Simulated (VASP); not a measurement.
# Li3Mg (Pmm2) in VASP: single point with r2SCAN

Aim: the single point of Li3Mg with r2SCAN.

Program: VASP 6.6.1. These are calculated values, not measurements. Logs are shortened: lines on timing, memory, paths and dates and some standing lists are left out, and cuts for length are marked.

## (1) The cell of the first run

The structure is orthorhombic, space group Pmm2 (No. 25). The conventional cell has a = 4.303 Å, b = 4.303 Å, c = 4.303 Å, α = 90.00°, β = 90.00°, γ = 90.00°. Within 3.9 Å of Li (site symmetry mm2) lie 8 Li at 2.95 to 3.14 Å and 4 Mg at 3.04 Å. Within 3.9 Å of Li (site symmetry mm2) lie 8 Li at 2.95 to 3.14 Å and 4 Mg at 2.95 to 3.14 Å. Within 4.0 Å of Li (site symmetry mm2) lie 8 Li at 3.04 to 3.05 Å and 4 Mg at 3.04 Å. Mg (site symmetry mm2) has 12 Li at 2.95 to 3.14 Å within 3.9 Å.

## (2) Single point, r2SCAN

Input file POSCAR:

```
Li3Mg
1.0
    4.3034419600      0.0000000000      0.0000000000
    0.0000000000      4.3034419600      0.0000000000
    0.0000000000      0.0000000000      4.3034419600
Li Mg
3 1
Direct
    0.5000000000      0.5000000000      0.0000000000
    0.5000000000      0.0000000000      0.5300000000
    0.0000000000      0.5000000000      0.5000000000
    0.0000000000      0.0000000000      0.0000000000
```

Input file INCAR.step1:

```
SYSTEM = Li3Mg
PREC = Accurate
ENCUT = 520
ISMEAR = 1
SIGMA = 0.1
LREAL = .False.
LASPH = .True.
NELM = 80
NBANDS = 14
GGA = PE
ALGO = Normal
EDIFF = 1E-4
LWAVE = .True.
LCHARG = .False.
```

Input file INCAR.step2:

```
SYSTEM = Li3Mg
PREC = Accurate
ENCUT = 520
EDIFF = 1E-6
ISMEAR = 1
SIGMA = 0.1
LREAL = .False.
LASPH = .True.
NELM = 80
ALGO = Normal
ISIF = 2
LWAVE = .False.
LCHARG = .True.
METAGGA = R2SCAN
LMIXTAU = .True.
LELF = .True.
LVHAR = .True.
NBANDS = 14
ISTART = 1
```

Input file KPOINTS:

```
regular mesh
0
Gamma
  4 4 4
  0 0 0
```

Potentials or basis: VASP PAW PBE potentials, release 64 (Li_sv, Mg).

Run with:

```console
> cat potpaw_PBE.64/Li_sv/POTCAR potpaw_PBE.64/Mg/POTCAR > POTCAR
> cp INCAR.step1 INCAR
> mpirun -np 1 vasp_std > vasp.out
> cp INCAR.step2 INCAR
> mpirun -np 1 vasp_std > vasp.out
```

OUTCAR:

```text
SYSTEM = Li3Mg
   PREC = Accurate
   ENCUT = 520
   EDIFF = 1E-6
   ISMEAR = 1
   LREAL = .False.
   LASPH = .True.
   NELM = 80
   ISIF = 2
   METAGGA = R2SCAN
   ISTART = 1

 ion  position               nearest neighbor table
   1  0.500  0.500  0.000-   4 3.04   4 3.04   4 3.04   4 3.04
   2  0.500  0.000  0.530-   4 2.95   4 2.95
   3  0.000  0.500  0.500-   4 3.04   4 3.04   4 3.04   4 3.04
   4  0.000  0.000  0.000-   2 2.95   2 2.95   3 3.04   3 3.04   1 3.04   3 3.04   3 3.04   1 3.04
                             1 3.04   1 3.04

  LATTYP: Found a simple cubic cell.
 ALAT       =     4.3034419600

  Lattice vectors:

 A1 = (   4.3034419600,   0.0000000000,   0.0000000000)
 A2 = (   0.0000000000,   4.3034419600,   0.0000000000)
 A3 = (   0.0000000000,   0.0000000000,   4.3034419600)

Analysis of symmetry for initial positions (statically):
=====================================================================
 Subroutine PRICEL returns:
 Original cell was already a primitive cell.

 Routine SETGRP: Setting up the symmetry group for a
 simple cubic supercell.

 Subroutine GETGRP returns: Found  4 space group operations
 (whereof  4 operations were pure point group operations)
 out of a pool of 48 trial point group operations.

The static configuration has the point symmetry C_2v.

Analysis of symmetry for dynamics (positions and initial velocities):
=====================================================================
 Subroutine PRICEL returns:
 Original cell was already a primitive cell.

 Routine SETGRP: Setting up the symmetry group for a
 simple cubic supercell.

 Subroutine GETGRP returns: Found  4 space group operations
 (whereof  4 operations were pure point group operations)
 out of a pool of 48 trial point group operations.

The dynamic configuration has the point symmetry C_2v.

 Subroutine INISYM returns: Found  4 space group operations
 (whereof  4 operations are pure point group operations),
 and found     1 'primitive' translations

----------------------------------------------------------------------------------------

                                     Primitive cell

  volume of cell :      79.6981

  direct lattice vectors                    reciprocal lattice vectors
     4.303441960  0.000000000  0.000000000     0.232372136  0.000000000  0.000000000
     0.000000000  4.303441960  0.000000000     0.000000000  0.232372136  0.000000000
     0.000000000  0.000000000  4.303441960     0.000000000  0.000000000  0.232372136

  length of vectors
     4.303441960  4.303441960  4.303441960     0.232372136  0.232372136  0.232372136

  position of ions in fractional coordinates (direct lattice)
     0.500000000  0.500000000  0.000000000
     0.500000000  0.000000000  0.530000000
     0.000000000  0.500000000  0.500000000
     0.000000000  0.000000000  0.000000000

  ion indices of the primitive-cell ions
   primitive index   ion index
                 1           1
                 2           2
                 3           3
                 4           4

----------------------------------------------------------------------------------------

 KPOINTS: regular mesh

Automatic generation of k-mesh.
 Grid dimensions read from file:
 generate k-points for:    4    4    4

 Generating k-lattice:

  Cartesian coordinates                     Fractional coordinates (reciprocal lattice)
     0.058093034  0.000000000  0.000000000     0.250000000  0.000000000  0.000000000
     0.000000000  0.058093034  0.000000000     0.000000000  0.250000000  0.000000000
     0.000000000  0.000000000  0.058093034     0.000000000  0.000000000  0.250000000

  Length of vectors
     0.058093034  0.058093034  0.058093034

  Shift w.r.t. Gamma in fractional coordinates (k-lattice)
     0.000000000  0.000000000  0.000000000

 Subroutine IBZKPT returns following result:
 ===========================================

 Found     27 irreducible k-points:

 Following reciprocal coordinates:
            Coordinates               Weight
  0.000000  0.000000  0.000000      1.000000
  0.250000  0.000000  0.000000      2.000000
  0.000000  0.250000  0.000000      2.000000
  0.000000  0.000000  0.250000      2.000000
  0.500000  0.000000  0.000000      1.000000
  0.000000  0.500000  0.000000      1.000000
[... 16 lines left out ...]
  0.250000  0.250000  0.500000      4.000000
  0.500000  0.500000  0.250000      2.000000
 [... further k-points ...]
   k-points           NKPTS =     27   k-points in BZ     NKDIM =     27   number of bands    NBANDS=     14
   number of dos      NEDOS =    301   number of ions     NIONS =      4
   total plane-waves  NPLWV =  32768
   dimension x,y,z NGX =    32 NGY =   32 NGZ =   32
   dimension x,y,z NGXF=    64 NGYF=   64 NGZF=   64
   ions per type =               3   1
   NGX,Y,Z   is equivalent  to a cutoff of  12.36, 12.36, 12.36 a.u.
   NGXF,Y,Z  is equivalent  to a cutoff of  24.72, 24.72, 24.72 a.u.
 SYSTEM =  Li3Mg
   PREC   = accura    normal or accurate (medium, high low for compatibility)
   ISTART =      1    job   : 0-new  1-cont  2-samecut
   ICHARG =      0    charge: 1-file 2-atom 10-const
   ISPIN  =      1    spin polarized calculation?
   LNONCOLLINEAR =      F non collinear calculations
   LSORBIT =      F    spin-orbit coupling
   LASPH  =      T    aspherical Exc in radial PAW
   ENCUT  =  520.0 eV  38.22 Ry    6.18 a.u.   8.00  8.00  8.00*2*pi/ulx,y,z
   NELM   =     80;   NELMIN=  2; NELMDL=  0     # of ELM steps
   EDIFF  = 0.1E-05   stopping-criterion for ELM
   LREAL  =      F    real-space projection
   EDIFFG = 0.1E-04   stopping-criterion for IOM
   NSW    =      0    number of steps for IOM
   IBRION =     -1    ionic relax: 0-MD 1-quasi-New 2-CG
   NFREE  =      0    steps in history (QN), initial steepest desc. (CG)
   ISIF   =      2    stress and relaxation
   ISYM   =      2    0-nonsym 1-usesym 2-fastsym
   POTIM  = 0.5000    time-step for ionic-motion
   TEBEG  =    0.0;   TEEND  =   0.0 temperature during run
   PSTRESS=    0.0 pullay stress
   NELECT =      11.0000    total number of electrons
   NUPDOWN=      -1.0000    fix difference up-down
   EMIN   =  10.00;   EMAX   =-10.00  energy-range for DOS
   EFERMI =   0.00;   METHOD = LEGACY
   ISMEAR =     1;   SIGMA  =   0.10  broadening in eV -4-tet -1-fermi 0-gaus
   EFERMI_NEDOS =   21; number of points for ismear=-14 and -15
   IALGO  =     38    algorithm
   IMIX   =      4    mixing-type and parameters
     AMIX     =   0.40;   BMIX     =  1.00
     AMIX_MAG =   1.60;   BMIX_MAG =  1.00
  volume/ion in A,a.u.               =      19.92       134.46
  Fermi-wavevector in a.u.,A,eV,Ry     =   0.846038  1.598780  9.738778  0.715780
  Thomas-Fermi vector in A             =   1.961321
   LORBIT       =      0    0 simple, 1 ext, 2 COOP (PROOUT), +10 PAW based schemes
   METAGGA = R2SCAN    functional components
   LHFCALC =     F    Hartree Fock is set to
   AEXX    =    0.0000 exact exchange contribution
   IVDW    =     0    specifies the selected vdW correction
   LEPSILON=     F    determine dielectric tensor
   LRPA    =     F    only Hartree local field effects (RPA)
 non-spin polarized calculation
 Methfessel and Paxton  Order N= 1 SIGMA  =   0.10
  energy-cutoff  :      520.00
  volume of cell :       79.70
 maximum number of plane-waves:      2176
   NGX = 17   NGY = 17   NGZ = 17

 number of electron      10.9999981 magnetization

 Free energy of the ion-electron system (eV)
  ---------------------------------------------------
  ext. energy  EPLUGINS =         0.00000000
  ---------------------------------------------------
  free energy    TOTEN  =       -11.28279825 eV

  energy without entropy =      -11.27614185  energy(sigma->0) =      -11.28057945

 E-fermi :   1.1527     XC(G=0):  -8.0690

 val. band max:        1.1211722512   @ k =   0.2500   0.2500   0.2500
 cond. band min:       1.1643094725   @ k =   0.2500   0.2500   0.2500
 fundamental gap:      0.0431372213
 Fermi energy:         1.1527014201

 k-point     1 :       0.0000    0.0000    0.0000
  band No.  band energies     occupation
      1     -46.5316      2.00000
      2     -46.5118      2.00000
      3     -46.5085      2.00000
      4      -3.8532      2.00000
      5       2.5005     -0.00000
      6       2.5016     -0.00000
      7       2.5203     -0.00000
      8       5.2285      0.00000
      9       5.2827      0.00000
     10       5.2993      0.00000
     11      10.2307      0.00000
     12      10.2389      0.00000
     13      10.2941      0.00000
     14      10.6889      0.00000

 k-point     2 :       0.2500    0.0000    0.0000
  band No.  band energies     occupation
      1     -46.5290      2.00000
      2     -46.5139      2.00000
      3     -46.5090      2.00000
      4      -3.4279      2.00000
      5       0.3656      2.00000
      6       3.0236     -0.00000
      7       3.0409     -0.00000
      8       5.1388      0.00000
      9       5.4593      0.00000
     10       7.1900      0.00000
     11       7.2213      0.00000
     12       8.4369      0.00000
     13       9.7464      0.00000
     14      10.3458      0.00000

 k-point     3 :       0.0000    0.2500    0.0000
  band No.  band energies     occupation
      1     -46.5288      2.00000
      2     -46.5143      2.00000
      3     -46.5089      2.00000
      4      -3.4276      2.00000
      5       0.3655      2.00000
      6       3.0225     -0.00000
      7       3.0405     -0.00000
      8       5.1252      0.00000
      9       5.4729      0.00000
     10       7.1898      0.00000
     11       7.2243      0.00000
     12       8.4325      0.00000
     13       9.7275      0.00000
     14      10.4028      0.00000

 k-point     4 :       0.0000    0.0000    0.2500
  band No.  band energies     occupation
      1     -46.5292      2.00000
      2     -46.5124      2.00000
      3     -46.5102      2.00000
      4      -3.4274      2.00000
      5       0.3705      2.00000
      6       3.0210     -0.00000
      7       3.0224     -0.00000
      8       5.1444      0.00000
      9       5.4856      0.00000
     10       7.1978      0.00000
     11       7.1987      0.00000
     12       8.4068      0.00000
     13       9.7517      0.00000
     14      10.4558      0.00000

 k-point     5 :       0.5000    0.0000    0.0000
  band No.  band energies     occupation
      1     -46.5247      2.00000
      2     -46.5179      2.00000
      3     -46.5092      2.00000
      4      -2.5552      2.00000
      5      -1.3701      2.00000
      6       4.5169      0.00000
      7       4.5335      0.00000
      8       4.6468      0.00000
      9       4.6677      0.00000
     10       5.0258      0.00000
     11       5.7643      0.00000
[... 276 lines left out ...]
 k-point    22 :       0.2500    0.5000    0.2500
  band No.  band energies     occupation
      1     -46.5200      2.00000
      2     -46.5195      2.00000
      3     -46.5123      2.00000
      4      -1.6376      2.00000
      5      -0.5974      2.00000
      6       1.6203     -0.00000
      7       2.0087     -0.00000
      8       3.4118      0.00000
      9       4.2416      0.00000
     10       6.6197      0.00000
     11       7.1905      0.00000
     12       9.9443      0.00000
     13      10.5494      0.00000
     14      11.6425      0.00000

 k-point    23 :       0.2500    0.2500    0.5000
  band No.  band energies     occupation
      1     -46.5224      2.00000
      2     -46.5158      2.00000
      3     -46.5135      2.00000
      4      -1.6391      2.00000
      5      -0.5933      2.00000
      6       1.6193     -0.00000
      7       2.0053     -0.00000
      8       3.4132      0.00000
      9       4.2458      0.00000
     10       6.5963      0.00000
     11       7.2094      0.00000
     12       9.9472      0.00000
     13      10.5453      0.00000
     14      11.6430      0.00000

 k-point    24 :       0.5000    0.5000    0.2500
  band No.  band energies     occupation
      1     -46.5194      2.00000
      2     -46.5178      2.00000
      3     -46.5143      2.00000
      4      -0.6438      2.00000
      5       0.2672      2.00000
      6       0.2680      2.00000
      7       0.8299      2.00005
      8       3.6885      0.00000
      9       4.9548      0.00000
     10       4.9559      0.00000
     11       5.2016      0.00000
     12      11.7805      0.00000
     13      12.4979      0.00000
     14      12.5142      0.00000

 [... further k-points ...]

------------------------ aborting loop because EDIFF is reached ----------------------------------------

  FORCE on cell =-STRESS in cart. coord.  units (eV):
  Direction    XX          YY          ZZ          XY          YZ          ZX
  --------------------------------------------------------------------------------------
  -------------------------------------------------------------------------------------
  Total        0.3274346      0.2968771      0.2590406      0.0000000      0.0000000      0.0000000
  in kB        6.5824451      5.9681454      5.2075155      0.0000000      0.0000000      0.0000000
  external PRESSURE =       5.9193687 kB  Pullay stress =       0.0000000 kB

 VOLUME and BASIS-vectors are now :
 -----------------------------------------------------------------------------
  energy-cutoff  :      520.00
  volume of cell :       79.70
      direct lattice vectors                 reciprocal lattice vectors
     4.303441960  0.000000000  0.000000000     0.232372136  0.000000000  0.000000000
     0.000000000  4.303441960  0.000000000     0.000000000  0.232372136  0.000000000
     0.000000000  0.000000000  4.303441960     0.000000000  0.000000000  0.232372136

 POSITION                                       TOTAL-FORCE (eV/Angst)
 -----------------------------------------------------------------------------------
      2.15172      2.15172      0.00000         0.000000      0.000000      0.100196
      2.15172      0.00000      2.28082         0.000000      0.000000     -0.247731
      0.00000      2.15172      2.15172         0.000000      0.000000     -0.016137
      0.00000      0.00000      0.00000         0.000000      0.000000      0.163672
 -----------------------------------------------------------------------------------
    total drift:                                0.000000     -0.000000      0.013069

  FREE ENERGIE OF THE ION-ELECTRON SYSTEM (eV)
  ---------------------------------------------------
  free  energy   TOTEN  =       -11.2827982519 eV

  energy  without entropy=      -11.2761418516  energy(sigma->0) =      -11.28057945
```

Wall time 2.1 min (1 thread of Intel Xeon 8259CL, shared host); peak memory 0.2 GiB.

Results:

```
Free energy            : -11.2828 eV
Largest force          : 0.248 eV/Å
Band gap on the k mesh : zero (an odd number of electrons rules out a gap without spin polarisation)
```

Forces on the atoms (eV/Å):
```
Li   0.000  0.000  0.100
Li   0.000  0.000 -0.248
Li   0.000  0.000 -0.016
Mg   0.000  0.000  0.164
```

Caveat: the k points lie up to 0.37 Å⁻¹ apart, too coarse for converged energies and pressures of a metal; the cutoff is under 1.25 times the usual one of these potentials, so pressure, stress and relaxed cells hold a basis-set (Pulay) error; the PAW data sets were made with another functional, which shifts forces and pressure a little.
